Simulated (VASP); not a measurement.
# TaO2F (P1) in VASP: further runs

The runs below take TaO2F through single point, with PBEsol.

Everything below comes from runs of VASP 6.6.1. Logs are shortened: lines on timing, memory, paths and dates and some standing lists are left out, and cuts for length are marked.

## Step 1: The cell of the first run

The typed cell holds 16 atoms: a = 5.741 Å, b = 5.741 Å, c = 7.926 Å, α = 90.00°, β = 90.00°, γ = 90.00°.

## Step 2: Single point, PBEsol (dynamics (nvt langevin) at 1800 K, volume x 1.06, from the last frame before)

Input file INCAR:

```
SYSTEM = TaO2F
PREC = Accurate
ENCUT = 520
EDIFF = 1E-6
ISMEAR = -1
SIGMA = 0.1551
LREAL = Auto
LASPH = .True.
NELM = 100
ALGO = Normal
ISIF = 2
LWAVE = .False.
LCHARG = .True.
GGA = PS
LELF = .True.
LVHAR = .True.
NBANDS = 74
```

Input file KPOINTS:

```
Automatic mesh
0
Gamma
  2 2 2
  0.5 0.5 0.5
```

Input file POSCAR:

```
TaO2F
1.0
    4.0592499410     -4.0592499410      0.0000000000
    4.0592499410      4.0592499410      0.0000000000
    0.0000000000      0.0000000000      7.9259480397
Ta O F
4 8 4
Direct
   -0.0085282997      0.0282156806      0.0182423603
    0.4985827504      0.5170132489      0.0088784332
    0.0020402784      0.0092076124      0.5132510306
    0.5131971498      0.5003097936      0.4981685447
   -0.0368261384      0.0202686460      0.2612838224
    0.5117478673      0.5449616388      0.2518272880
   -0.0237931887      0.0249729633      0.7653514721
    0.4750234718      0.5715063210      0.7326124233
    0.2912338529      0.2428426469      0.0243784086
    0.7598986376      0.7372249907      0.0249664771
    0.7514590243      0.3286045500      0.4677803818
    0.2379061438      0.8036646049      0.4728456434
    0.7555027516      0.2828469586      0.0072520031
    0.2346650277      0.7787680103     -0.0011657911
    0.2708389520      0.2330691664      0.5611476353
    0.7525225213      0.7830685585      0.5308547292
```

Potentials or basis: VASP PAW PBE potentials, release 64 (Ta_pv, O, F).

Run with:

```sh
cat potpaw_PBE.64/Ta_pv/POTCAR potpaw_PBE.64/O/POTCAR potpaw_PBE.64/F/POTCAR > POTCAR
mpirun -np 1 vasp_std > vasp.out
```

OUTCAR:

```text
SYSTEM = TaO2F
   PREC = Accurate
   ENCUT = 520
   EDIFF = 1E-6
   ISMEAR = -1
   LREAL = Auto
   LASPH = .True.
   NELM = 100
   ISIF = 2
   GGA = PS

 ion  position               nearest neighbor table
   1  0.991  0.028  0.018-   5 1.93  13 1.99  14 2.01   7 2.01   9 2.12  10 2.14
   2  0.499  0.517  0.009-   6 1.93  10 1.97   9 1.98  13 2.00  14 2.14   8 2.22
   3  0.002  0.009  0.513-  12 1.82  16 1.94   7 2.01   5 2.01  15 2.04  11 2.36
   4  0.513  0.500  0.498-  11 1.70   8 1.92   6 1.97  15 2.13  16 2.14  12 2.36
   5  0.963  0.020  0.261-   1 1.93   3 2.01
   6  0.512  0.545  0.252-   2 1.93   4 1.97
   7  0.976  0.025  0.765-   3 2.01   1 2.01
   8  0.475  0.572  0.733-   4 1.92   2 2.22
   9  0.291  0.243  0.024-   2 1.98   1 2.12
  10  0.760  0.737  0.025-   2 1.97   1 2.14
  11  0.751  0.329  0.468-   4 1.70   3 2.36
  12  0.238  0.804  0.473-   3 1.82   4 2.36
  13  0.756  0.283  0.007-   1 1.99   2 2.00
  14  0.235  0.779  0.999-   1 2.01   2 2.14
  15  0.271  0.233  0.561-   3 2.04   4 2.13
  16  0.753  0.783  0.531-   3 1.94   4 2.14

  LATTYP: Found a simple tetragonal cell.
 ALAT       =     5.7406463196
 C/A-ratio  =     1.3806717220

  Lattice vectors:

 A1 = (   4.0592499410,  -4.0592499410,   0.0000000000)
 A2 = (   4.0592499410,   4.0592499410,   0.0000000000)
 A3 = (   0.0000000000,   0.0000000000,   7.9259480397)

Analysis of symmetry for initial positions (statically):
=====================================================================
 Subroutine PRICEL returns:
 Original cell was already a primitive cell.

 Routine SETGRP: Setting up the symmetry group for a
 simple tetragonal supercell.

 Subroutine GETGRP returns: Found  1 space group operations
 (whereof  1 operations were pure point group operations)
 out of a pool of 16 trial point group operations.

The static configuration has the point symmetry C_1 .

Analysis of symmetry for dynamics (positions and initial velocities):
=====================================================================
 Subroutine PRICEL returns:
 Original cell was already a primitive cell.

 Routine SETGRP: Setting up the symmetry group for a
 simple tetragonal supercell.

 Subroutine GETGRP returns: Found  1 space group operations
 (whereof  1 operations were pure point group operations)
 out of a pool of 16 trial point group operations.

The dynamic configuration has the point symmetry C_1 .

 Subroutine INISYM returns: Found  1 space group operations
 (whereof  1 operations are pure point group operations),
 and found     1 'primitive' translations

----------------------------------------------------------------------------------------

                                     Primitive cell

  volume of cell :     261.1998

  direct lattice vectors                    reciprocal lattice vectors
     4.059249941 -4.059249941  0.000000000     0.123175465 -0.123175465  0.000000000
     4.059249941  4.059249941  0.000000000     0.123175465  0.123175465  0.000000000
     0.000000000  0.000000000  7.925948040     0.000000000  0.000000000  0.126167872

  length of vectors
     5.740646320  5.740646320  7.925948040     0.174196413  0.174196413  0.126167872

  position of ions in fractional coordinates (direct lattice)
     0.991471700  0.028215681  0.018242360
     0.498582750  0.517013249  0.008878433
     0.002040278  0.009207612  0.513251031
     0.513197150  0.500309794  0.498168545
     0.963173862  0.020268646  0.261283822
     0.511747867  0.544961639  0.251827288
[... 8 lines left out ...]
     0.270838952  0.233069166  0.561147635
     0.752522521  0.783068558  0.530854729

  ion indices of the primitive-cell ions
   primitive index   ion index
                 1           1
                 2           2
                 3           3
                 4           4
                 5           5
                 6           6
[... 8 lines left out ...]
                15          15
                16          16

----------------------------------------------------------------------------------------

 KPOINTS: Automatic mesh

Automatic generation of k-mesh.
 Grid dimensions read from file:
 generate k-points for:    2    2    2

 Generating k-lattice:

  Cartesian coordinates                     Fractional coordinates (reciprocal lattice)
     0.061587733 -0.061587733  0.000000000     0.500000000  0.000000000  0.000000000
     0.061587733  0.061587733  0.000000000     0.000000000  0.500000000  0.000000000
     0.000000000  0.000000000  0.063083936     0.000000000  0.000000000  0.500000000

  Length of vectors
     0.087098207  0.087098207  0.063083936

  Shift w.r.t. Gamma in fractional coordinates (k-lattice)
     0.500000000  0.500000000  0.500000000

 Subroutine IBZKPT returns following result:
 ===========================================

 Found      4 irreducible k-points:

 Following reciprocal coordinates:
            Coordinates               Weight
  0.250000  0.250000  0.250000      2.000000
 -0.250000  0.250000  0.250000      2.000000
 -0.250000 -0.250000  0.250000      2.000000
  0.250000 -0.250000  0.250000      2.000000
   k-points           NKPTS =      4   k-points in BZ     NKDIM =      4   number of bands    NBANDS=     74
   number of dos      NEDOS =    301   number of ions     NIONS =     16
   total plane-waves  NPLWV = 138240
   dimension x,y,z NGX =    48 NGY =   48 NGZ =   60
   dimension x,y,z NGXF=    96 NGYF=   96 NGZF=  120
   ions per type =               4   8   4
   NGX,Y,Z   is equivalent  to a cutoff of  13.90, 13.90, 12.58 a.u.
   NGXF,Y,Z  is equivalent  to a cutoff of  27.80, 27.80, 25.17 a.u.
 SYSTEM =  TaO2F
   PREC   = accura    normal or accurate (medium, high low for compatibility)
   ISTART =      0    job   : 0-new  1-cont  2-samecut
   ICHARG =      2    charge: 1-file 2-atom 10-const
   ISPIN  =      1    spin polarized calculation?
   LNONCOLLINEAR =      F non collinear calculations
   LSORBIT =      F    spin-orbit coupling
   LASPH  =      T    aspherical Exc in radial PAW
   ENCUT  =  520.0 eV  38.22 Ry    6.18 a.u.  10.67 10.67 14.74*2*pi/ulx,y,z
   NELM   =    100;   NELMIN=  2; NELMDL= -5     # of ELM steps
   EDIFF  = 0.1E-05   stopping-criterion for ELM
   LREAL  =      T    real-space projection
   EDIFFG = 0.1E-04   stopping-criterion for IOM
   NSW    =      0    number of steps for IOM
   IBRION =     -1    ionic relax: 0-MD 1-quasi-New 2-CG
   NFREE  =      0    steps in history (QN), initial steepest desc. (CG)
   ISIF   =      2    stress and relaxation
   ISYM   =      2    0-nonsym 1-usesym 2-fastsym
   POTIM  = 0.5000    time-step for ionic-motion
   TEBEG  =    0.0;   TEEND  =   0.0 temperature during run
   PSTRESS=    0.0 pullay stress
   NELECT =     120.0000    total number of electrons
   NUPDOWN=      -1.0000    fix difference up-down
   EMIN   =  10.00;   EMAX   =-10.00  energy-range for DOS
   EFERMI =   0.00;   METHOD = LEGACY
   ISMEAR =    -1;   SIGMA  =   0.16  broadening in eV -4-tet -1-fermi 0-gaus
   EFERMI_NEDOS =   21; number of points for ismear=-14 and -15
   IALGO  =     38    algorithm
   IMIX   =      4    mixing-type and parameters
     AMIX     =   0.40;   BMIX     =  1.00
     AMIX_MAG =   1.60;   BMIX_MAG =  1.00
  volume/ion in A,a.u.               =      16.32       110.17
  Fermi-wavevector in a.u.,A,eV,Ry     =   1.263216  2.387132 21.711019  1.595715
  Thomas-Fermi vector in A             =   2.396584
   LORBIT       =      0    0 simple, 1 ext, 2 COOP (PROOUT), +10 PAW based schemes
   GGA     = PS    functional components
   LHFCALC =     F    Hartree Fock is set to
   AEXX    =    0.0000 exact exchange contribution
   IVDW    =     0    specifies the selected vdW correction
   LEPSILON=     F    determine dielectric tensor
   LRPA    =     F    only Hartree local field effects (RPA)
 non-spin polarized calculation
  energy-cutoff  :      520.00
  volume of cell :      261.20
 maximum number of plane-waves:      7043
 NGX is ok and might be reduce to    42
   NGX = 21   NGY = 21   NGZ = 29

 number of electron     119.9999990 magnetization

 Free energy of the ion-electron system (eV)
  ---------------------------------------------------
  ext. energy  EPLUGINS =         0.00000000
  ---------------------------------------------------
  free energy    TOTEN  =      -142.62344277 eV

  energy without entropy =     -142.62245633  energy(sigma->0) =     -142.62294955

 E-fermi :   0.6928     XC(G=0):  -8.9575

 val. band max:       -0.6981647749   @ k =  -0.2500   0.2500   0.2500
 cond. band min:       2.0247503393   @ k =  -0.2500   0.2500   0.2500
 fundamental gap:      2.7229151142
 Fermi energy:         0.6928341485

 k-point     1 :       0.2500    0.2500    0.2500
  band No.  band energies     occupation
      1     -36.0952      2.00000
      2     -35.8041      2.00000
      3     -35.6693      2.00000
      4     -35.5968      2.00000
      5     -35.5844      2.00000
      6     -35.3968      2.00000
[... 64 lines left out ...]
     71       4.3468      0.00000
     72       4.5444      0.00000

 k-point     2 :      -0.2500    0.2500    0.2500
  band No.  band energies     occupation
      1     -36.0780      2.00000
      2     -35.8234      2.00000
      3     -35.6763      2.00000
      4     -35.6001      2.00000
      5     -35.5845      2.00000
      6     -35.3963      2.00000
[... 64 lines left out ...]
     71       4.3655      0.00000
     72       4.6191      0.00000

 k-point     3 :      -0.2500   -0.2500    0.2500
  band No.  band energies     occupation
      1     -36.0952      2.00000
      2     -35.8041      2.00000
      3     -35.6693      2.00000
      4     -35.5968      2.00000
      5     -35.5844      2.00000
      6     -35.3968      2.00000
[... 64 lines left out ...]
     71       4.3495      0.00000
     72       4.5714      0.00000

 k-point     4 :       0.2500   -0.2500    0.2500
  band No.  band energies     occupation
      1     -36.0780      2.00000
      2     -35.8234      2.00000
      3     -35.6763      2.00000
      4     -35.6001      2.00000
      5     -35.5845      2.00000
      6     -35.3963      2.00000
[... 64 lines left out ...]
     71       4.3243      0.00000
     72       4.5969      0.00000
 [bands above 72 left out]

------------------------ aborting loop because EDIFF is reached ----------------------------------------

  FORCE on cell =-STRESS in cart. coord.  units (eV):
  Direction    XX          YY          ZZ          XY          YZ          ZX
  --------------------------------------------------------------------------------------
  -------------------------------------------------------------------------------------
  Total      -20.4974642     -2.4939175    -26.0004250     -0.2165211      0.0918377      0.3550873
  in kB     -125.7297109    -15.2974790   -159.4844064     -1.3281221      0.5633247      2.1780752
  external PRESSURE =    -100.1705321 kB  Pullay stress =       0.0000000 kB

 VOLUME and BASIS-vectors are now :
 -----------------------------------------------------------------------------
  energy-cutoff  :      520.00
  volume of cell :      261.20
      direct lattice vectors                 reciprocal lattice vectors
     4.059249941 -4.059249941  0.000000000     0.123175465 -0.123175465  0.000000000
     4.059249941  4.059249941  0.000000000     0.123175465  0.123175465  0.000000000
     0.000000000  0.000000000  7.925948040     0.000000000  0.000000000  0.126167872

 POSITION                                       TOTAL-FORCE (eV/Angst)
 -----------------------------------------------------------------------------------
      4.13917     -3.91010      0.14459        -0.712645     -1.709411     -0.417469
      4.12256      0.07481      0.07037         1.176701      1.407063     -0.177183
      0.04566      0.02909      4.06800         0.762852     -1.841113     -0.085192
      4.11408     -0.05231      3.94846        -0.352055      5.274475      1.721181
      3.99204     -3.82749      2.07092         0.646432      0.300871     -0.578332
      4.28945      0.13482      1.99597        -1.134212      0.754667     -0.962667
[... 8 lines left out ...]
      2.04549     -0.15332      4.44763         1.119489      0.676915     -1.185068
      6.23335      0.12399      4.20753        -0.756801      0.328133     -0.568865
 -----------------------------------------------------------------------------------
    total drift:                                0.008388     -0.006284      0.006554

  FREE ENERGIE OF THE ION-ELECTRON SYSTEM (eV)
  ---------------------------------------------------
  free  energy   TOTEN  =      -142.6234427673 eV

  energy  without entropy=     -142.6224563267  energy(sigma->0) =     -142.62294955
```

It took 2.6 min on 1 thread of Intel Xeon Platinum 8488C (Sapphire Rapids), shared host; peak memory 0.37 GiB.

Results:

* Free energy: -142.6234 eV
* Pressure: -10.0 GPa
* Largest force: 5.559 eV/Å
* Band gap on the k mesh: 2.72 eV, direct

Forces on the atoms (eV/Å):
```
Ta  -0.713 -1.709 -0.417
Ta   1.177  1.407 -0.177
Ta   0.763 -1.841 -0.085
Ta  -0.352  5.274  1.721
O    0.646  0.301 -0.578
O   -1.134  0.755 -0.963
O    0.158  0.170  0.169
O   -0.502 -1.175  1.724
O   -0.842  1.214 -0.453
O    1.117  0.835 -1.048
O    0.192 -5.481  0.855
O   -0.659  0.662  0.886
F   -0.092 -0.423 -0.193
F   -0.123 -0.993  0.312
F    1.119  0.677 -1.185
F   -0.757  0.328 -0.569
```

Stress tensor (GPa, compression positive):
```
-12.57  -0.13   0.22
 -0.13  -1.53   0.06
  0.22   0.06 -15.95
```

Levels at points of the mesh, in eV from the valence-band top:
| k point | band 57 | band 58 | band 59 | band 60 | band 61 | band 62 | band 63 | band 64 |
| --- | --- | --- | --- | --- | --- | --- | --- | --- |
| (0.25, 0.25, 0.25) | -0.70 | -0.44 | -0.22 | -0.02 | 2.88 | 2.97 | 3.21 | 3.40 |

Caveat: the k points lie up to 0.55 Å⁻¹ apart; the PAW data sets were made with another functional, which shifts forces and pressure a little; spin-orbit coupling is left out, which moves the levels of the heavy elements. A k mesh can miss the band edges.

[end of part 1 of 2]
